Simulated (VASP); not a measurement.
Input of a VASP 6.6.1 run:

The input INCAR:

```
SYSTEM = Tl18PS8
ALGO = Fast ; EDIFF = 1E-8
ENCUT = 520 ; GGA = PE
ISIF = 2 ; ISMEAR = -1
LASPH = .True. ; LCHARG = .False.
LEFG = .True. ; LREAL = Auto
LWAVE = .False. ; NBANDS = 162
NELECT = 288.0 ; NELM = 100
PREC = Accurate ; SIGMA = 0.01
```

File KPOINTS:

```
k-points
0
Gamma
  2 2 2
  0 0 0
```

Contents of POSCAR:

```
Tl18PS8
1.0
    6.0750000000      3.5074028853      6.0633333333
   -6.0750000000      3.5074028853      6.0633333333
    0.0000000000     -7.0148057707      6.0633333333
Tl S P
18 8 1
Direct
    0.0476000000      0.9992000000      0.7189000000
    0.7189000000      0.0476000000      0.9992000000
    0.9992000000      0.7189000000      0.0476000000
    0.3716000000      0.3411000000      0.9966000000
    0.9966000000      0.3716000000      0.3411000000
    0.3411000000      0.9966000000      0.3716000000
    0.7073000000      0.6662000000      0.3289000000
    0.3289000000      0.7073000000      0.6662000000
    0.6662000000      0.3289000000      0.7073000000
    0.3453000000      0.9699000000      0.9986000000
    0.9986000000      0.3453000000      0.9699000000
    0.9699000000      0.9986000000      0.3453000000
    0.6245000000      0.2935000000      0.3358000000
    0.3358000000      0.6245000000      0.2935000000
    0.2935000000      0.3358000000      0.6245000000
    0.9562000000      0.6262000000      0.6726000000
    0.6726000000      0.9562000000      0.6262000000
    0.6262000000      0.6726000000      0.9562000000
    0.0365000000      0.0365000000      0.0365000000
    0.3078333333      0.3078333333      0.3078333333
    0.0294000000      0.6874000000      0.3639000000
    0.3639000000      0.0294000000      0.6874000000
    0.6874000000      0.3639000000      0.0294000000
    0.9792000000      0.3042000000      0.6566000000
    0.6566000000      0.9792000000      0.3042000000
    0.3042000000      0.6566000000      0.9792000000
    0.6405666667      0.6405666667      0.6405666667
```

Potentials or basis: VASP PAW PBE potentials, release 64 (Tl_d, S, P).

The run is started by

```console
$ cat potpaw_PBE.64/Tl_d/POTCAR potpaw_PBE.64/S/POTCAR potpaw_PBE.64/P/POTCAR > POTCAR
$ mpirun -np 1 vasp_std > vasp.out
```

Estimate the largest force.

0.273 eV/Å.

Estimate the band gap on the k mesh.

0.50 eV, indirect (least direct gap 0.61 eV).

Forces in eV/Å, atoms in the order of the input:
```
Tl   0.081 -0.094 -0.117
Tl   0.041  0.117 -0.117
Tl  -0.122 -0.023 -0.117
Tl   0.017  0.148 -0.021
Tl  -0.137 -0.059 -0.021
Tl   0.119 -0.089 -0.021
Tl   0.116 -0.246  0.000
Tl   0.155  0.224  0.000
Tl  -0.272  0.023  0.000
Tl   0.170 -0.013  0.075
Tl  -0.074  0.153  0.075
Tl  -0.096 -0.140  0.075
Tl   0.001 -0.066  0.115
Tl   0.057  0.034  0.115
Tl  -0.058  0.032  0.115
Tl  -0.124 -0.175 -0.069
Tl   0.213 -0.020 -0.069
Tl  -0.090  0.195 -0.069
S    0.000  0.000  0.068
S    0.000  0.000 -0.077
S    0.106 -0.003  0.105
S   -0.051  0.093  0.105
S   -0.055 -0.090  0.105
S    0.168  0.097 -0.002
S   -0.168  0.097 -0.002
S    0.000 -0.194 -0.002
P    0.000  0.000 -0.250
```

Caveat: the cell carries a net charge on a neutralising background, which shifts energy and pressure; the cell is charged against a uniform background, so pressure and absolute levels hang on convention; spin-orbit coupling is left out, which as a rule narrows the gap of such compounds by several tenths of an eV. PBE gaps usually lie below the measured ones, often by a third to a half.

The VASP run behind this (27 atoms in its input) took 10 min of wall time on one MPI rank of Intel Xeon 6975P-C (Granite Rapids). The host was shared with other jobs.
